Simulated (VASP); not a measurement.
SrC2:

```
CELL_PARAMETERS angstrom
-2.05715 2.05715 3.38300
2.05715 -2.05715 3.38300
2.05715 2.05715 -3.38300
ATOMIC_POSITIONS crystal
Sr 0.00000 0.00000 0.00000
C 0.58800 0.58800 0.00000
C 0.41200 0.41200 0.00000
```

| Item | Value |
| --- | --- |
| Program | VASP 6.6.1 |
| Task | relaxation of cell and atoms |
| Functional | r2SCAN |
| Potentials or basis | VASP PAW PBE potentials, release 64 (Sr_sv, C) |
| Cutoff | 600 eV |
| k mesh | 8 × 8 × 8 |
| Occupations | gaussian, width 0.02 eV |
| Spin | no spin polarisation |

At the start: pressure 6.3 GPa; volume 19.09 Å³/atom.

Q: Where does the relaxation end?

A: Over 17 steps the energy falls by 62.0 meV/atom; space group I4/mmm (No. 139, to 0.05 Å).

The path:
```tsv
step	energy change (eV)	largest force (eV/Å)	pressure (GPa)	volume (Å³)
1	0.0000	6.1879	6.26	57.27
2	5.8256	6.8970	-14.71	63.39
3	1.8625	9.8845	-13.80	59.93
4	0.1305	5.7950	-7.13	58.25
5	-0.1267	2.8254	-3.36	57.77
6	-0.1850	0.2944	-0.35	57.46
7	-0.1854	0.0666	-0.11	57.44
8	-0.1854	0.0322	-0.06	57.43
9	-0.1854	0.0004	-0.02	57.43
10	-0.1859	0.0032	-0.05	57.39
11	-0.1860	0.0060	-0.07	57.36
12	-0.1860	0.0065	-0.07	57.36
13	-0.1860	0.0071	-0.07	57.35
14	-0.1860	0.1064	0.09	57.28
15	-0.1860	0.0138	-0.04	57.34
16	-0.1860	0.0175	-0.04	57.34
17	-0.1860	0.0034	-0.02	57.28
```

Final structure:
```
Sr C
1.0
    -2.05065    2.05065    3.40539
     2.05065   -2.05065    3.40539
     2.05065    2.05065   -3.40539
Sr C
1 2
Direct
  0.00000 0.00000 0.00000
  0.59213 0.59213 0.00000
  0.40787 0.40787 0.00000
```

The r2SCAN cell relaxation behind this (3 atoms in its input) took 16 min on one MPI rank of Intel Xeon 6975P-C (Granite Rapids). Launch command: `mpirun -np 1 vasp_std > vasp.out`. The host was shared with other jobs.
